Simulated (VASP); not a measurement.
# HfMo2 (Fd-3m) in VASP: further runs

Runs on HfMo2. Level: PBEsol. Tasks: single point.

Program: VASP 6.6.1. These are calculated values, not measurements. Logs are shortened: lines on timing, memory, paths and dates and some standing lists are left out, and cuts for length are marked.

## 1. Starting point

The structure is cubic, space group Fd-3m (No. 227). The conventional cell has a = 7.605 Å, b = 7.605 Å, c = 7.605 Å, α = 90.00°, β = 90.00°, γ = 90.00°. Hf (site symmetry -43m) is surrounded by 12 Mo at 3.15 Å and 4 Hf at 3.29 Å. Mo (site symmetry -3m) is surrounded by 6 Mo at 2.69 Å.

## 2. Single point, PBEsol

The input, INCAR:

```
PREC = Accurate
ENCUT = 520
EDIFF = 1E-6
ISMEAR = 1
SIGMA = 0.1
LREAL = F
LASPH = T
NELM = 100
ALGO = Normal
ISIF = 2
LWAVE = F
LCHARG = F
GGA = PS
NBANDS = 47
```

The input, KPOINTS:

```
Automatic mesh
0
Gamma
  5 5 5
```

The input, POSCAR:

```
HfMo2
1.0
    0.0000000000      3.8025172854      3.8025172854
    3.8025172854      0.0000000000      3.8025172854
    3.8025172854      3.8025172854      0.0000000000
Hf Mo
2 4
Direct
    0.0000000000      0.0000000000      0.0000000000
    0.2500000000      0.2500000000      0.2500000000
    0.6250000000      0.6250000000      0.6250000000
    0.1250000000      0.6250000000      0.6250000000
    0.6250000000      0.6250000000      0.1250000000
    0.6250000000      0.1250000000      0.6250000000
```

Potentials or basis: VASP PAW PBE potentials, release 64 (Hf_pv, Mo_sv).

The run is started by

```bash
> cat potpaw_PBE.64/Hf_pv/POTCAR potpaw_PBE.64/Mo_sv/POTCAR > POTCAR
> mpirun -np 1 vasp_std > vasp.out
```

OUTCAR:

```text
PREC = Accurate
   ENCUT = 520
   EDIFF = 1E-6
   ISMEAR = 1
   LREAL = F
   LASPH = T
   NELM = 100
   ISIF = 2
   GGA = PS

 ion  position               nearest neighbor table
   1  0.000  0.000  0.000-   3 3.15   5 3.15   6 3.15   3 3.15   4 3.15   5 3.15   3 3.15   4 3.15
                             6 3.15   4 3.15   5 3.15   6 3.15   2 3.29   2 3.29   2 3.29   2 3.29
   2  0.250  0.250  0.250-   4 3.15   5 3.15   6 3.15   3 3.15   4 3.15   6 3.15   3 3.15   4 3.15
                             5 3.15   3 3.15   5 3.15   6 3.15   1 3.29   1 3.29   1 3.29   1 3.29
   3  0.625  0.625  0.625-   4 2.69   5 2.69   6 2.69   5 2.69   6 2.69   4 2.69   1 3.15   2 3.15
                             1 3.15   2 3.15   1 3.15   2 3.15
   4  0.125  0.625  0.625-   3 2.69   5 2.69   6 2.69   3 2.69   5 2.69   6 2.69   2 3.15   1 3.15
                             1 3.15   2 3.15   2 3.15   1 3.15
   5  0.625  0.625  0.125-   3 2.69   3 2.69   4 2.69   6 2.69   6 2.69   4 2.69   1 3.15   2 3.15
                             1 3.15   2 3.15   1 3.15   2 3.15
   6  0.625  0.125  0.625-   3 2.69   5 2.69   3 2.69   4 2.69   5 2.69   4 2.69   2 3.15   1 3.15
                             2 3.15   2 3.15   1 3.15   1 3.15

  LATTYP: Found a face centered cubic cell.
 ALAT       =     7.6050345708

  Lattice vectors:

 A1 = (   0.0000000000,   3.8025172854,   3.8025172854)
 A2 = (   3.8025172854,   0.0000000000,   3.8025172854)
 A3 = (   3.8025172854,   3.8025172854,   0.0000000000)

Analysis of symmetry for initial positions (statically):
=====================================================================
 Subroutine PRICEL returns:
 Original cell was already a primitive cell.

 Routine SETGRP: Setting up the symmetry group for a
 face centered cubic supercell.

 Subroutine GETGRP returns: Found 48 space group operations
 (whereof 24 operations were pure point group operations)
 out of a pool of 48 trial point group operations.

The static configuration has the point symmetry T_d .
 The point group associated with its full space group is O_h .

Analysis of symmetry for dynamics (positions and initial velocities):
=====================================================================
 Subroutine PRICEL returns:
 Original cell was already a primitive cell.

 Routine SETGRP: Setting up the symmetry group for a
 face centered cubic supercell.

 Subroutine GETGRP returns: Found 48 space group operations
 (whereof 24 operations were pure point group operations)
 out of a pool of 48 trial point group operations.

The dynamic configuration has the point symmetry T_d .
 The point group associated with its full space group is O_h .

 Subroutine INISYM returns: Found 48 space group operations
 (whereof 24 operations are pure point group operations),
 and found     1 'primitive' translations

----------------------------------------------------------------------------------------

                                     Primitive cell

  volume of cell :     109.9622

  direct lattice vectors                    reciprocal lattice vectors
     0.000000000  3.802517285  3.802517285    -0.131491841  0.131491841  0.131491841
     3.802517285  0.000000000  3.802517285     0.131491841 -0.131491841  0.131491841
     3.802517285  3.802517285  0.000000000     0.131491841  0.131491841 -0.131491841

  length of vectors
     5.377571516  5.377571516  5.377571516     0.227750550  0.227750550  0.227750550

  position of ions in fractional coordinates (direct lattice)
     0.000000000  0.000000000  0.000000000
     0.250000000  0.250000000  0.250000000
     0.625000000  0.625000000  0.625000000
     0.125000000  0.625000000  0.625000000
     0.625000000  0.625000000  0.125000000
     0.625000000  0.125000000  0.625000000

  ion indices of the primitive-cell ions
   primitive index   ion index
                 1           1
                 2           2
                 3           3
                 4           4
                 5           5
                 6           6

----------------------------------------------------------------------------------------

 KPOINTS: Automatic mesh

Automatic generation of k-mesh.
 Grid dimensions read from file:
 generate k-points for:    5    5    5

 Generating k-lattice:

  Cartesian coordinates                     Fractional coordinates (reciprocal lattice)
    -0.026298368  0.026298368  0.026298368     0.200000000  0.000000000  0.000000000
     0.026298368 -0.026298368  0.026298368     0.000000000  0.200000000  0.000000000
     0.026298368  0.026298368 -0.026298368     0.000000000  0.000000000  0.200000000

  Length of vectors
     0.045550110  0.045550110  0.045550110

  Shift w.r.t. Gamma in fractional coordinates (k-lattice)
     0.000000000  0.000000000  0.000000000

 Subroutine IBZKPT returns following result:
 ===========================================

 Found     10 irreducible k-points:

 Following reciprocal coordinates:
            Coordinates               Weight
  0.000000  0.000000  0.000000      1.000000
  0.200000  0.000000  0.000000      8.000000
  0.400000  0.000000  0.000000      8.000000
  0.200000  0.200000  0.000000      6.000000
  0.400000  0.200000  0.000000     24.000000
 -0.400000  0.200000  0.000000     24.000000
 -0.200000  0.200000  0.000000     12.000000
  0.400000  0.400000  0.000000      6.000000
 -0.400000  0.400000  0.000000     12.000000
 -0.400000  0.400000  0.200000     24.000000
   k-points           NKPTS =     10   k-points in BZ     NKDIM =     10   number of bands    NBANDS=     47
   number of dos      NEDOS =    301   number of ions     NIONS =      6
   total plane-waves  NPLWV =  64000
   dimension x,y,z NGX =    40 NGY =   40 NGZ =   40
   dimension x,y,z NGXF=    80 NGYF=   80 NGZF=   80
   ions per type =               2   4
   NGX,Y,Z   is equivalent  to a cutoff of  12.37, 12.37, 12.37 a.u.
   NGXF,Y,Z  is equivalent  to a cutoff of  24.73, 24.73, 24.73 a.u.
 SYSTEM =  unknown system
   PREC   = accura    normal or accurate (medium, high low for compatibility)
   ISTART =      0    job   : 0-new  1-cont  2-samecut
   ICHARG =      2    charge: 1-file 2-atom 10-const
   ISPIN  =      1    spin polarized calculation?
   LNONCOLLINEAR =      F non collinear calculations
   LSORBIT =      F    spin-orbit coupling
   LASPH  =      T    aspherical Exc in radial PAW
   ENCUT  =  520.0 eV  38.22 Ry    6.18 a.u.  10.00 10.00 10.00*2*pi/ulx,y,z
   NELM   =    100;   NELMIN=  2; NELMDL= -5     # of ELM steps
   EDIFF  = 0.1E-05   stopping-criterion for ELM
   LREAL  =      F    real-space projection
   EDIFFG = 0.1E-04   stopping-criterion for IOM
   NSW    =      0    number of steps for IOM
   IBRION =     -1    ionic relax: 0-MD 1-quasi-New 2-CG
   NFREE  =      0    steps in history (QN), initial steepest desc. (CG)
   ISIF   =      2    stress and relaxation
   ISYM   =      2    0-nonsym 1-usesym 2-fastsym
   POTIM  = 0.5000    time-step for ionic-motion
   TEBEG  =    0.0;   TEEND  =   0.0 temperature during run
   PSTRESS=    0.0 pullay stress
   NELECT =      76.0000    total number of electrons
   NUPDOWN=      -1.0000    fix difference up-down
   EMIN   =  10.00;   EMAX   =-10.00  energy-range for DOS
   EFERMI =   0.00;   METHOD = LEGACY
   ISMEAR =     1;   SIGMA  =   0.10  broadening in eV -4-tet -1-fermi 0-gaus
   EFERMI_NEDOS =   21; number of points for ismear=-14 and -15
   IALGO  =     38    algorithm
   IMIX   =      4    mixing-type and parameters
     AMIX     =   0.40;   BMIX     =  1.00
     AMIX_MAG =   1.60;   BMIX_MAG =  1.00
  volume/ion in A,a.u.               =      18.33       123.68
  Fermi-wavevector in a.u.,A,eV,Ry     =   1.447432  2.735250 28.505013  2.095059
  Thomas-Fermi vector in A             =   2.565388
   LORBIT       =      0    0 simple, 1 ext, 2 COOP (PROOUT), +10 PAW based schemes
   GGA     = PS    functional components
   LHFCALC =     F    Hartree Fock is set to
   AEXX    =    0.0000 exact exchange contribution
   IVDW    =     0    specifies the selected vdW correction
   LEPSILON=     F    determine dielectric tensor
   LRPA    =     F    only Hartree local field effects (RPA)
 non-spin polarized calculation
 Methfessel and Paxton  Order N= 1 SIGMA  =   0.10
  energy-cutoff  :      520.00
  volume of cell :      109.96
 maximum number of plane-waves:      2977
   NGX = 19   NGY = 19   NGZ = 19

 number of electron      75.9999988 magnetization

 Free energy of the ion-electron system (eV)
  ---------------------------------------------------
  ext. energy  EPLUGINS =         0.00000000
  ---------------------------------------------------
  free energy    TOTEN  =       -68.92687160 eV

  energy without entropy =      -68.91909400  energy(sigma->0) =      -68.92427907

 E-fermi :   8.4565     XC(G=0): -12.5106

 val. band max:        8.4444261390   @ k =   0.4000   0.2000   0.0000
 cond. band min:       8.6088591253   @ k =  -0.4000   0.4000   0.0000
 fundamental gap:      0.1644329864
 Fermi energy:         8.4564865924

 k-point     1 :       0.0000    0.0000    0.0000
  band No.  band energies     occupation
      1     -52.1373      2.00000
      2     -51.8672      2.00000
      3     -51.8672      2.00000
      4     -51.8672      2.00000
      5     -27.2927      2.00000
      6     -26.5173      2.00000
[... 39 lines left out ...]
     46      11.3897      0.00000
     47      12.0057      0.00000

 k-point     2 :       0.2000    0.0000    0.0000
  band No.  band energies     occupation
      1     -52.1190      2.00000
      2     -51.8866      2.00000
      3     -51.8673      2.00000
      4     -51.8673      2.00000
      5     -27.1978      2.00000
      6     -26.4855      2.00000
[... 39 lines left out ...]
     46      10.4845      0.00000
     47      11.8540      0.00000

 k-point     3 :       0.4000    0.0000    0.0000
  band No.  band energies     occupation
      1     -52.0801      2.00000
      2     -51.9271      2.00000
      3     -51.8674      2.00000
      4     -51.8674      2.00000
      5     -27.0263      2.00000
      6     -26.4166      2.00000
[... 39 lines left out ...]
     46      10.4388     -0.00000
     47      10.9484      0.00000

 k-point     4 :       0.2000    0.2000    0.0000
  band No.  band energies     occupation
      1     -52.1122      2.00000
      2     -51.8936      2.00000
      3     -51.8673      2.00000
      4     -51.8673      2.00000
      5     -27.1598      2.00000
      6     -26.5210      2.00000
[... 39 lines left out ...]
     46      10.7826      0.00000
     47      11.6957      0.00000

 k-point     5 :       0.4000    0.2000    0.0000
  band No.  band energies     occupation
      1     -52.0761      2.00000
      2     -51.9311      2.00000
      3     -51.8675      2.00000
      4     -51.8675      2.00000
      5     -26.9855      2.00000
      6     -26.4956      2.00000
[... 39 lines left out ...]
     46      11.0698      0.00000
     47      11.1874      0.00000

 k-point     6 :      -0.4000    0.2000    0.0000
  band No.  band energies     occupation
      1     -52.0559      2.00000
      2     -51.9518      2.00000
      3     -51.8675      2.00000
      4     -51.8675      2.00000
      5     -26.9078      2.00000
      6     -26.4313      2.00000
[... 39 lines left out ...]
     46      11.0461      0.00000
     47      11.1104      0.00000

 k-point     7 :      -0.2000    0.2000    0.0000
  band No.  band energies     occupation
      1     -52.0917      2.00000
      2     -51.9150      2.00000
      3     -51.8674      2.00000
      4     -51.8673      2.00000
      5     -27.0615      2.00000
      6     -26.4688      2.00000
[... 39 lines left out ...]
     46      11.1668      0.00000
     47      11.7328      0.00000

 k-point     8 :       0.4000    0.4000    0.0000
  band No.  band energies     occupation
      1     -52.0457      2.00000
      2     -51.9622      2.00000
      3     -51.8676      2.00000
      4     -51.8676      2.00000
      5     -26.8344      2.00000
      6     -26.5791      2.00000
[... 39 lines left out ...]
     46      10.7864      0.00000
     47      11.5044      0.00000

 k-point     9 :      -0.4000    0.4000    0.0000
  band No.  band energies     occupation
      1     -52.0170      2.00000
      2     -51.9912      2.00000
      3     -51.8676      2.00000
      4     -51.8676      2.00000
      5     -26.7282      2.00000
      6     -26.5921      2.00000
[... 39 lines left out ...]
     46      11.0334      0.00000
     47      11.5422      0.00000

 k-point    10 :      -0.4000    0.4000    0.2000
  band No.  band energies     occupation
      1     -52.0378      2.00000
      2     -51.9703      2.00000
      3     -51.8676      2.00000
      4     -51.8675      2.00000
      5     -26.8029      2.00000
      6     -26.5312      2.00000
[... 39 lines left out ...]
     46      11.2175      0.00000
     47      11.2300      0.00000

------------------------ aborting loop because EDIFF is reached ----------------------------------------

  FORCE on cell =-STRESS in cart. coord.  units (eV):
  Direction    XX          YY          ZZ          XY          YZ          ZX
  --------------------------------------------------------------------------------------
  -------------------------------------------------------------------------------------
  Total       -5.9414080     -5.9414080     -5.9414080      0.0000000      0.0000000      0.0000000
  in kB      -86.5677977    -86.5677977    -86.5677977      0.0000000      0.0000000      0.0000000
  external PRESSURE =     -86.5677977 kB  Pullay stress =       0.0000000 kB

 VOLUME and BASIS-vectors are now :
 -----------------------------------------------------------------------------
  energy-cutoff  :      520.00
  volume of cell :      109.96
      direct lattice vectors                 reciprocal lattice vectors
     0.000000000  3.802517285  3.802517285    -0.131491841  0.131491841  0.131491841
     3.802517285  0.000000000  3.802517285     0.131491841 -0.131491841  0.131491841
     3.802517285  3.802517285  0.000000000     0.131491841  0.131491841 -0.131491841

 POSITION                                       TOTAL-FORCE (eV/Angst)
 -----------------------------------------------------------------------------------
      0.00000      0.00000      0.00000         0.000000      0.000000      0.000000
      1.90126      1.90126      1.90126        -0.000000     -0.000000     -0.000000
      4.75315      4.75315      4.75315         0.000000      0.000000      0.000000
      4.75315      2.85189      2.85189         0.000000      0.000000      0.000000
      2.85189      2.85189      4.75315         0.000000      0.000000      0.000000
      2.85189      4.75315      2.85189         0.000000      0.000000      0.000000
 -----------------------------------------------------------------------------------
    total drift:                                0.000000      0.000000      0.000000

  FREE ENERGIE OF THE ION-ELECTRON SYSTEM (eV)
  ---------------------------------------------------
  free  energy   TOTEN  =       -68.9268715988 eV

  energy  without entropy=      -68.9190940044  energy(sigma->0) =      -68.92427907
```

It took 43 s on 1 thread of Intel Xeon Platinum 8488C (Sapphire Rapids), shared host; peak memory 0.25 GiB.

What came out:

| Property | Result |
| --- | --- |
| Free energy | -68.9269 eV |
| Pressure | -8.7 GPa |
| Band gap on the k mesh | none (metal or under the smearing width) |

Caveat: the PAW data sets were made with another functional, which shifts forces and pressure a little. Spin-orbit coupling is left out, which matters for the levels of Hf.

(Continued in part 2 of 2.)
